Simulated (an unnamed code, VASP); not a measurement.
# Si2O (amorphous SiO0.5) in two plane-wave programs

Aim: how closely do two programs agree when they are given the same cell, functional and k mesh? Of the first pair: The cell is taken from a series of runs on this material, whose earlier steps may have relaxed, scaled, displaced or heated it; both programs get it as it stands.

Main program and level: unnamed code; plane waves, with VASP 6.6.1 beside it; PBE.

## 1. Starting point

The cell holds 66 atoms: 44 Si and 22 O. Its edges and angles: a = 10.484 Å, b = 10.484 Å, c = 10.484 Å, α = 90.0°, β = 90.0°, γ = 90.0°. As first built, before any earlier steps moved the atoms or strained the cell (in the runner's words): 66 atoms (44 Si, 22 O) placed at random at 2.29 g/cm^3, melted at 5000 K for 10 ps at fixed volume with the Tersoff Si-O potential (Munetoh et al., Comput. Mater. Sci. 39, 334 (2007)). Quenched from 5000 K to 300 K at 20 K/ps and fixed volume, annealed at 1600 K for 50 ps, held 5 ps.

## 2. The unnamed code: single point, PBE, pair 1

The unnamed code runs on its default PAW (the set named soft_2) files.

With cell and atoms fixed, the geometry can't cause a difference; cores, projectors, grids and the points listed under the comparison can.

input.yaml

```yaml
crystal:
  lattice:
    - [10.4839, 0.0, 0.0]
    - [0.0, 10.4839, 0.0]
    - [0.0, 0.0, 10.4839]
  atoms:
    - { symbol: Si, position: [0.58616, 0.01982, 0.70607] }
    - { symbol: Si, position: [0.04599, 0.60436, 0.81972] }
    - { symbol: Si, position: [0.3493, 0.72515, 0.24703] }
    - { symbol: Si, position: [0.81069, 0.51352, 0.17022] }
    - { symbol: Si, position: [0.8183, 0.49803, 0.94256] }
    - { symbol: Si, position: [0.03781, 0.53528, 0.53924] }
    - { symbol: Si, position: [0.07236, 0.94084, 0.09611] }
    - { symbol: Si, position: [0.37522, 0.04898, 0.30702] }
    - { symbol: Si, position: [0.50668, 0.45658, 0.3979] }
    - { symbol: Si, position: [0.64357, 0.36067, 0.25023] }
    - { symbol: Si, position: [0.98836, 0.25699, 0.3232] }
    - { symbol: Si, position: [0.55218, 0.72378, 0.63416] }
    - { symbol: Si, position: [0.64534, 0.39315, 0.84933] }
    - { symbol: Si, position: [0.71305, 0.00154, 0.41208] }
    - { symbol: Si, position: [0.66692, 0.15663, 0.86098] }
    - { symbol: Si, position: [0.24682, 0.66222, 0.92107] }
    - { symbol: Si, position: [0.89795, 0.81559, 0.05077] }
    - { symbol: Si, position: [0.52073, 0.09806, 0.45912] }
    - { symbol: Si, position: [0.37819, 0.13486, 0.90088] }
    - { symbol: Si, position: [0.56505, 0.13057, 0.11119] }
    - { symbol: Si, position: [0.06685, 0.40482, 0.00953] }
    - { symbol: Si, position: [0.47644, 0.8152, 0.89924] }
    - { symbol: Si, position: [0.49553, 0.86494, 0.12713] }
    - { symbol: Si, position: [0.78059, 0.0814, 0.0404] }
    - { symbol: Si, position: [0.77275, 0.22288, 0.39574] }
    - { symbol: Si, position: [0.63844, 0.81361, 0.29939] }
    - { symbol: Si, position: [0.15629, 0.08665, 0.46665] }
    - { symbol: Si, position: [0.50553, 0.67198, 0.41694] }
    - { symbol: Si, position: [0.8284, 0.7196, 0.23955] }
    - { symbol: Si, position: [0.44299, 0.38838, 0.04305] }
    - { symbol: Si, position: [0.99361, 0.75435, 0.38495] }
    - { symbol: Si, position: [0.17109, 0.86872, 0.29127] }
    - { symbol: Si, position: [0.42191, 0.55419, 0.82378] }
    - { symbol: Si, position: [0.1472, 0.35322, 0.52726] }
    - { symbol: Si, position: [0.34831, 0.1436, 0.67089] }
    - { symbol: Si, position: [0.63633, 0.36217, 0.62714] }
    - { symbol: Si, position: [0.02664, 0.4832, 0.2613] }
    - { symbol: Si, position: [0.12485, 0.99115, 0.73578] }
    - { symbol: Si, position: [0.22771, 0.9511, 0.92689] }
    - { symbol: Si, position: [0.28199, 0.54119, 0.11981] }
    - { symbol: Si, position: [0.94793, 0.78278, 0.61416] }
    - { symbol: Si, position: [0.73332, 0.86984, 0.6019] }
    - { symbol: Si, position: [0.98632, 0.14979, 0.12234] }
    - { symbol: Si, position: [0.3534, 0.3631, 0.61141] }
    - { symbol: O, position: [0.03857, 0.25561, 0.02121] }
    - { symbol: O, position: [0.97842, 0.49902, 0.91674] }
    - { symbol: O, position: [0.00696, 0.63555, 0.66664] }
    - { symbol: O, position: [0.12396, 0.47903, 0.13509] }
    - { symbol: O, position: [0.73754, 0.27816, 0.54216] }
    - { symbol: O, position: [0.48287, 0.08973, 0.61196] }
    - { symbol: O, position: [0.47405, 0.01538, 0.1811] }
    - { symbol: O, position: [0.02152, 0.59041, 0.38774] }
    - { symbol: O, position: [0.31187, 0.81021, 0.9165] }
    - { symbol: O, position: [0.00575, 0.9149, 0.68448] }
    - { symbol: O, position: [0.52865, 0.13052, 0.95999] }
    - { symbol: O, position: [0.23067, 0.00529, 0.36035] }
    - { symbol: O, position: [0.209, 0.07178, 0.61986] }
    - { symbol: O, position: [0.1032, 0.22989, 0.43347] }
    - { symbol: O, position: [0.49833, 0.3881, 0.54897] }
    - { symbol: O, position: [0.34296, 0.4688, 0.71918] }
    - { symbol: O, position: [0.3582, 0.27435, 0.96811] }
    - { symbol: O, position: [0.50983, 0.44929, 0.90642] }
    - { symbol: O, position: [0.54984, 0.29136, 0.13155] }
    - { symbol: O, position: [0.48977, 0.69607, 0.7828] }
    - { symbol: O, position: [0.79801, 0.92248, 0.01194] }
    - { symbol: O, position: [0.51282, 0.94812, 0.82309] }
kpoints:
  mp_grid: { grid: [1, 1, 1] }
hamiltonian:
  xc: pbe
scf:
  occupations: { method: gaussian, width: 0.05 }
output:
  forces: true
  stress: true
  populations: intrinsic
  dos:
    method: { smearing: { sigma: 0.15 } }
    de: 0.1
    projected: { site_lists: { O: [O], Si: [Si] } }
  eigenvalues: true
```

On the command line:

```bash
$ dft run input.yaml --threads 4 --pin off --max-ram 8192MiB --backend cpu --events-out ev --progress --plain --runs-dir out
```

Numbers of over 12 decimals in the logs are rounded to 6 here.

Log:

```text
Engine: dft, aarch64-unknown-linux-gnu
Pseudopotentials: kind: paw
Pseudopotential: Si, paw, valence charge 4, recommended cutoff 420 eV (normal), Si.paw
Pseudopotential: O, paw, valence charge 6, recommended cutoff 420 eV (normal), O.paw
Functional definition: PBE
  parameter kappa = 0.804
  parameter beta = 0.066725
  exchange = pbe_x(kappa = kappa, mu = beta*pi^2/3)
  correlation = pbe_c(beta = beta)
Crystal: 66 atoms, lattice volume = 1152.308 Å³
Basis set: ecut = 420 eV, 22575 PW (Γ), exchange–correlation on 144×144×144 points (8 copies of the dense FFT grid, shifted against one another)
Bands: 220, of which v1, the nominal top of the filled ones, is band 154 counted from 1 (153 counted from 0)
Symmetry: 1 space group operations
Space group: P1 (ITA 1), of the structure as read, at distance tolerance 1.0e-4 Å
k-points: 1
Non-local potential: Si, projectors of the file, l = 0: 2, l = 1: 2, l = 2: 2
Non-local potential: O, projectors of the file, l = 0: 2, l = 1: 2, l = 2: 1
PAW form: soft (Blöchl's): semilocal exchange-correlation on the pseudo side does not see the compensation charge
PAW one-centre angular grid: Si, 110 points (default); XC on 64 Gauss nodes
PAW one-centre angular grid: O, 110 points (default); XC on 64 Gauss nodes
Initial density: superposition of atomic densities (neutral atoms: chi_scale 0, normalization atom), corrected by the library's trained network
Initial wavefunctions: pseudopotential atomic-orbital guess
Functional: x = pbe(κ = 0.804, μ = 0.219515), c = pbe(β = 0.066725)
SCF iter   1: F=—  HF=-40431.206116 eV  |F-HF|=—  |Δ(HF+E_count)|=         —  Δρ=9.01e-3  dr2=2.80e0  ethr=1.77e-3  ⟨swp⟩=8.0  Hψ=1146  notcnv=0  defer=32
preconditioner: auto → LDOS  [metal: Δε(μ)=0.033 eV  Ē_g=9.488 eV  σ=0.050 eV  W_gap=0.36  n_scr=202 (ndim 8)  ℏωp=17.8 eV  f_vac=0.051  D(μ)=41.23/eV (n_scr^D=340)  β→1.0]
SCF iter   2: F=—  HF=-40430.894213 eV  |F-HF|=—  |Δ(HF+E_count)|=   3.12e-1  Δρ=4.35e-3  dr2=4.28e-1  ethr=9.09e-4  ⟨swp⟩=3.0  Hψ=395  notcnv=0  defer=55
SCF iter   3: F=—  HF=-40430.857764 eV  |F-HF|=—  |Δ(HF+E_count)|=   3.64e-2  Δρ=2.06e-3  dr2=1.89e-1  ethr=1.39e-4  ⟨swp⟩=2.0  Hψ=303  notcnv=0  defer=55
SCF iter   4: F=—  HF=-40430.837045 eV  |F-HF|=—  |Δ(HF+E_count)|=   2.07e-2  Δρ=9.77e-4  dr2=3.58e-2  ethr=6.14e-5  ⟨swp⟩=2.0  Hψ=181  notcnv=0  defer=55
SCF iter   5: F=—  HF=-40430.832278 eV  |F-HF|=—  |Δ(HF+E_count)|=   4.77e-3  Δρ=3.82e-4  dr2=5.72e-3  ethr=1.16e-5  ⟨swp⟩=2.0  Hψ=193  notcnv=0  defer=55
SCF iter   6: F=—  HF=-40430.831841 eV  |F-HF|=—  |Δ(HF+E_count)|=   4.37e-4  Δρ=1.86e-4  dr2=1.47e-3  ethr=1.86e-6  ⟨swp⟩=3.0  Hψ=315  notcnv=0  defer=55
SCF iter   7: F=—  HF=-40430.831717 eV  |F-HF|=—  |Δ(HF+E_count)|=   1.24e-4  Δρ=9.80e-5  dr2=4.37e-4  ethr=4.76e-7  ⟨swp⟩=2.0  Hψ=181  notcnv=0  defer=55
SCF iter   8: F=—  HF=-40430.831685 eV  |F-HF|=—  |Δ(HF+E_count)|=   3.18e-5  Δρ=4.34e-5  dr2=7.23e-5  ethr=1.42e-7  ⟨swp⟩=2.0  Hψ=181  notcnv=0  defer=55
SCF iter   9: F=—  HF=-40430.833205 eV  |F-HF|=—  |Δ(HF+E_count)|=   1.52e-3  Δρ=2.01e-5  dr2=1.51e-5  ethr=2.35e-8  ⟨swp⟩=2.0  Hψ=352  notcnv=0  defer=55
SCF iter  10: F=—  HF=-40430.833205 eV  |F-HF|=—  |Δ(HF+E_count)|=   4.00e-7  Δρ=9.08e-6  dr2=2.50e-6  ethr=4.90e-9  ⟨swp⟩=2.0  Hψ=184  notcnv=0  defer=55
SCF iter  11: F=—  HF=-40430.833204 eV  |F-HF|=—  |Δ(HF+E_count)|=   4.99e-8  Δρ=4.69e-6  dr2=6.60e-7  ethr=8.11e-10  ⟨swp⟩=3.0  Hψ=326  notcnv=0  defer=55
SCF iter  12: F=—  HF=-40430.833204 eV  |F-HF|=—  |Δ(HF+E_count)|=   1.18e-8  Δρ=2.25e-6  dr2=1.47e-7  ethr=2.14e-10  ⟨swp⟩=2.0  Hψ=193  notcnv=0  defer=55
SCF iter  13: F=-40430.833204 eV  HF=-40430.833204 eV  |F-HF|=2.19e-8  |Δ(HF+E_count)|=  1.24e-10  Δρ=1.09e-6  dr2=3.49e-8  ethr=3.25e-11  ⟨swp⟩=15.0  Hψ=1414  notcnv=0
SCF 1 converged in 13 iterations: F = -40430.833204 eV  dr2 = 3.49e-8
  greatest PAW one-centre occupation: 0.892 electrons in one spin orbital (limit 2), on the O atom at site 46 (counted from 0), in its partial waves of l = 0
SCF converged after 13 iterations
Free energy (F): -40430.833204 eV
Harris-Foulkes:  -40430.833204 eV  (|F-HF|=2.19e-8)
Internal energy: -40430.779279 eV  (E = F + TS)
E sigma→0 (E₀):  -40430.806242 eV
Entropy (-TS):   -0.053926 eV (-0.817 meV/atom)
Fermi energy:    6.488807 eV
--- Per-component energies (eV) ---
  E_band       = -896.435601
  E_kinetic    = 5789.282295
  E_local      = -17265.464638  (includes V_loc(G=0)·N_el)
  E_nonlocal   = 2178.316778
  E_hartree    = 6731.393024
  E_xc         = -4065.936199
  E_vxc        = -4148.396649  (∫ρ·V_xc dr)
  E_paw        = -26053.000544  (= ΣΔE_a)
  E_vpaw       = -913.015907  (= ΣTr[D̂ρ^β])
  E_aug_tail   = 0.055566  (compensation charges beyond the density's cutoff)
  E_ewald      = -7745.425561
  E_smearing   = -0.053926  (= −TS)
  E_closure    = 0.000000  (closes the sum)
  Σ components = -40430.833204   (vs F -40430.833204, Δ=0.00e0)
--- Forces (eV/Å), atoms counted from 1 ---
  atom   1  Si     4.91627701    -1.81968233     1.44944299
  atom   2  Si     2.75089498     3.21999757     1.79617823
  atom   3  Si     0.24000583     0.40359897     0.38450686
  atom   4  Si    -0.02549612    -1.45711751    -0.51223161
  atom   5  Si    -3.61601605     1.27661314     1.42808089
  atom   6  Si     0.67801089    -3.35960945    -0.08541757
  atom   7  Si     1.44659072     0.44440868     0.32265702
  atom   8  Si     1.74755654     2.46260696     1.32612297
  atom   9  Si    -0.71976726     0.16821455    -2.88758192
  atom  10  Si     1.78817917     1.24957335     2.34576758
  atom  11  Si    -2.65893814     1.09290349    -1.71429386
  atom  12  Si     2.14771900    -0.41840179    -3.60876244
  atom  13  Si     4.58607370    -3.03441863    -1.98211718
  atom  14  Si    -0.01605329    -0.76930354     0.15741495
  atom  15  Si     1.10333079     2.42239179    -0.96300557
  atom  16  Si    -0.83092591    -3.85095874     0.69189928
  atom  17  Si     1.81448702    -2.55394580    -0.27057928
  atom  18  Si    -0.12128542     0.52444497    -4.69537217
  atom  19  Si    -2.66600885    -1.06165764    -1.78059327
  atom  20  Si     3.43943523    -1.08158725     2.28991925
  atom  21  Si     2.90872513    -1.40182657    -3.02945970
  atom  22  Si     1.18165023     0.69121461     2.90597841
  atom  23  Si     0.76950971    -3.91842007    -0.16092933
  atom  24  Si     0.20883539    -0.54444093     0.41160327
[...]
atom  59  O      1.03119209    -0.06431119    -0.46308012
  atom  60  O      0.42166989     1.59069283     1.20909592
  atom  61  O     -0.60049951     1.11404870     0.98255194
  atom  62  O      0.02099112     0.95635433     0.59973824
  atom  63  O     -0.87083059     0.29318565    -0.18648988
  atom  64  O      0.53160607     0.39665038    -0.02347781
  atom  65  O     -2.30972704     2.45769108    -0.88699137
  atom  66  O     -1.27383255    -1.93098018    -0.00758607
  max |Σ_I F_I| component: 1.76e-4 eV/Å
--- Stress (GPa, compression-positive) ---
        8.865178      -1.676900      -1.211500
       -1.676903       7.521953      -0.253116
       -1.211500      -0.253116      10.371105
  P = ⅓ Tr σ = 8.9194 GPa (89.194 kbar)
--- Band table (eV) ---
  k-point 0: bands = [... 150 lower, 6.2367, 6.2966, 6.4190, 6.4701, 6.5052, 6.6140, 6.6515, 6.6707, ... 62 higher]
--- intrinsic populations: 66 sites ---
  site symbol       q [e]
     0     Si      3.1627
     1     Si      3.3951
     2     Si      4.0686
     3     Si      4.0968
     4     Si      3.9579
     5     Si      3.4803
     6     Si      4.1238
     7     Si      3.6034
     8     Si      3.8981
     9     Si      3.7345
    10     Si      3.7566
    11     Si      3.9051
    12     Si      3.7045
    13     Si      4.1180
    14     Si      3.8238
    15     Si      3.7703
    16     Si      3.5595
    17     Si      3.8648
    18     Si      3.1766
    19     Si      2.9046
    20     Si      2.8006
    21     Si      2.9751
    22     Si      3.7887
    23     Si      3.5929
[...]
58      O      6.8119
    59      O      6.8417
    60      O      6.8585
    61      O      6.8365
    62      O      6.7854
    63      O      6.8093
    64      O      6.8474
    65      O      6.8414
  spilling = 0.000000 (of n_electrons = 308.000000)
```

Elapsed: 9.6 s, on 4 threads of Arm Neoverse V2, shared host.

## 3. VASP: single point, PBE, pair 1

The same cell, functional, mesh and smearing now go to VASP, with its own data sets.

Lines of VASP's logs that name or quote its potential files are left out.

INCAR

```
SYSTEM = Si2O
PREC = Accurate
ENCUT = 600
EDIFF = 1E-06
NELM = 120
ISMEAR = 0
SIGMA = 0.05
LREAL = Auto
ALGO = Normal
GGA = PE
NBANDS = 200
LORBIT = 11
LWAVE = .FALSE.
LCHARG = .FALSE.
ISIF = 2
LASPH = .TRUE.
GGA_COMPAT = .FALSE.
NCORE = 2
```

POSCAR

```
Si2O
1.0
   10.4839000000      0.0000000000      0.0000000000
    0.0000000000     10.4839000000      0.0000000000
    0.0000000000      0.0000000000     10.4839000000
Si O
44 22
Direct
    0.5861600000      0.0198200000      0.7060700000
    0.0459900000      0.6043600000      0.8197200000
    0.3493000000      0.7251500000      0.2470300000
    0.8106900000      0.5135200000      0.1702200000
    0.8183000000      0.4980300000      0.9425600000
    0.0378100000      0.5352800000      0.5392400000
    0.0723600000      0.9408400000      0.0961100000
    0.3752200000      0.0489800000      0.3070200000
    0.5066800000      0.4565800000      0.3979000000
    0.6435700000      0.3606700000      0.2502300000
    0.9883600000      0.2569900000      0.3232000000
    0.5521800000      0.7237800000      0.6341600000
    0.6453400000      0.3931500000      0.8493300000
    0.7130500000      0.0015400000      0.4120800000
    0.6669200000      0.1566300000      0.8609800000
    0.2468200000      0.6622200000      0.9210700000
    0.8979500000      0.8155900000      0.0507700000
    0.5207300000      0.0980600000      0.4591200000
    0.3781900000      0.1348600000      0.9008800000
    0.5650500000      0.1305700000      0.1111900000
    0.0668500000      0.4048200000      0.0095300000
    0.4764400000      0.8152000000      0.8992400000
    0.4955300000      0.8649400000      0.1271300000
    0.7805900000      0.0814000000      0.0404000000
    0.7727500000      0.2228800000      0.3957400000
    0.6384400000      0.8136100000      0.2993900000
    0.1562900000      0.0866500000      0.4666500000
    0.5055300000      0.6719800000      0.4169400000
    0.8284000000      0.7196000000      0.2395500000
    0.4429900000      0.3883800000      0.0430500000
    0.9936100000      0.7543500000      0.3849500000
    0.1710900000      0.8687200000      0.2912700000
    0.4219100000      0.5541900000      0.8237800000
    0.1472000000      0.3532200000      0.5272600000
    0.3483100000      0.1436000000      0.6708900000
    0.6363300000      0.3621700000      0.6271400000
    0.0266400000      0.4832000000      0.2613000000
    0.1248500000      0.9911500000      0.7357800000
    0.2277100000      0.9511000000      0.9268900000
    0.2819900000      0.5411900000      0.1198100000
    0.9479300000      0.7827800000      0.6141600000
    0.7333200000      0.8698400000      0.6019000000
    0.9863200000      0.1497900000      0.1223400000
    0.3534000000      0.3631000000      0.6114100000
    0.0385700000      0.2556100000      0.0212100000
    0.9784200000      0.4990200000      0.9167400000
    0.0069600000      0.6355500000      0.6666400000
    0.1239600000      0.4790300000      0.1350900000
    0.7375400000      0.2781600000      0.5421600000
    0.4828700000      0.0897300000      0.6119600000
    0.4740500000      0.0153800000      0.1811000000
    0.0215200000      0.5904100000      0.3877400000
    0.3118700000      0.8102100000      0.9165000000
    0.0057500000      0.9149000000      0.6844800000
    0.5286500000      0.1305200000      0.9599900000
    0.2306700000      0.0052900000      0.3603500000
    0.2090000000      0.0717800000      0.6198600000
    0.1032000000      0.2298900000      0.4334700000
    0.4983300000      0.3881000000      0.5489700000
    0.3429600000      0.4688000000      0.7191800000
    0.3582000000      0.2743500000      0.9681100000
    0.5098300000      0.4492900000      0.9064200000
    0.5498400000      0.2913600000      0.1315500000
    0.4897700000      0.6960700000      0.7828000000
    0.7980100000      0.9224800000      0.0119400000
    0.5128200000      0.9481200000      0.8230900000
```

KPOINTS

```
Automatic mesh
0
Gamma
1 1 1
0 0 0
```

PAW data sets: Si and O (PBE family, release 64).

On the command line:

```bash
$ mpirun -np 8 vasp_gam
```

Log:

```text
[banner, memory and clock lines left out]
running    8 mpi-ranks, on    1 nodes
[...]
LDA part: xc-table for (Slater+PW92), standard interpolation
 POSCAR, INCAR and KPOINTS ok, starting setup
[...]
entering main loop
       N       E                     dE             d eps       ncg     rms          rms(c)
DAV:   1     0.254320116367E+04    0.25432E+04   -0.17016E+05   400   0.160E+03
DAV:   2    -0.918351542947E+02   -0.26350E+04   -0.25254E+04   496   0.315E+02
DAV:   3    -0.398674760839E+03   -0.30684E+03   -0.29942E+03   496   0.108E+02
DAV:   4    -0.409088112947E+03   -0.10413E+02   -0.10242E+02   472   0.205E+01
[...]
DAV:  19    -0.374286270226E+03   -0.11163E-04   -0.93340E-06   408   0.536E-03    0.505E-03
DAV:  20    -0.374286274112E+03   -0.38857E-05   -0.49520E-06   384   0.488E-03    0.230E-03
DAV:  21    -0.374286274783E+03   -0.67073E-06   -0.13772E-06   344   0.243E-03
   1 F= -.37428627E+03 E0= -.37425936E+03  d E =-.538300E-01
```

Parts of OUTCAR (step 3):

```text
  Total       63.2006471     54.0666316     74.3781219    -12.1040719     -1.7188755     -8.7194469
  in kB       87.8746277     75.1746278    103.4158679    -16.8295874     -2.3899367    -12.1235807
  external PRESSURE =      88.8217078 kB  Pullay stress =       0.0000000 kB

 POSITION                                       TOTAL-FORCE (eV/Angst)
 -----------------------------------------------------------------------------------
      6.14524      0.20779      7.40237         4.975066     -1.807461      1.439114
      0.48215      6.33605      8.59386         2.773236      3.244733      1.813081
      3.66203      7.60240      2.58984         0.242740      0.410691      0.382603
      8.49919      5.38369      1.78457        -0.017461     -1.443676     -0.509218
      8.57898      5.22130      9.88170        -3.641617      1.290020      1.436736
      0.39640      5.61182      5.65334         0.682526     -3.402917     -0.068548
      0.75862      9.86367      1.00761         1.446073      0.448316      0.324145
      3.93377      0.51350      3.21877         1.763405      2.486296      1.339067
      5.31198      4.78674      4.17154        -0.728154      0.170425     -2.896482
      6.74712      3.78123      2.62339         1.796291      1.254190      2.356125
     10.36187      2.69426      3.38840        -2.659959      1.094388     -1.725217
      5.78900      7.58804      6.64847         2.160634     -0.422799     -3.621233
      6.76568      4.12175      8.90429         4.620272     -3.048395     -1.997068
      7.47554      0.01615      4.32021        -0.019550     -0.769158      0.165070
[...]
-----------------------------------------------------------------------------------
    total drift:                               -0.005223     -0.005361      0.029473

  FREE ENERGIE OF THE ION-ELECTRON SYSTEM (eV)
  ---------------------------------------------------
  free  energy   TOTEN  =      -374.2862747826 eV

  energy  without entropy=     -374.2324447347  energy(sigma->0) =     -374.25935976

[... 3 further parts left out ...]
[key lines of the parts left out:]
E-fermi :   5.7332
```

The gap is under twice the smearing width, so the edge states are partly filled and the run can't tell a small gap from a semimetal.

[end of part 1 of 3]

[Lines on the potential files, build, host, timing and source positions are cut from VASP's logs without a mark.]

[Logs are printed without paths, hosts, clocks, repeated set-up lines and the standing remarks that a program may print on its own settings, such as how far it seeks lower states.]

[Hosts, paths, dates, database ids (printed as entryN), source tags and the programs' standing remarks are cut or masked in the printed files.]

[VASP runs that did not converge can be left out without a line of their own.]
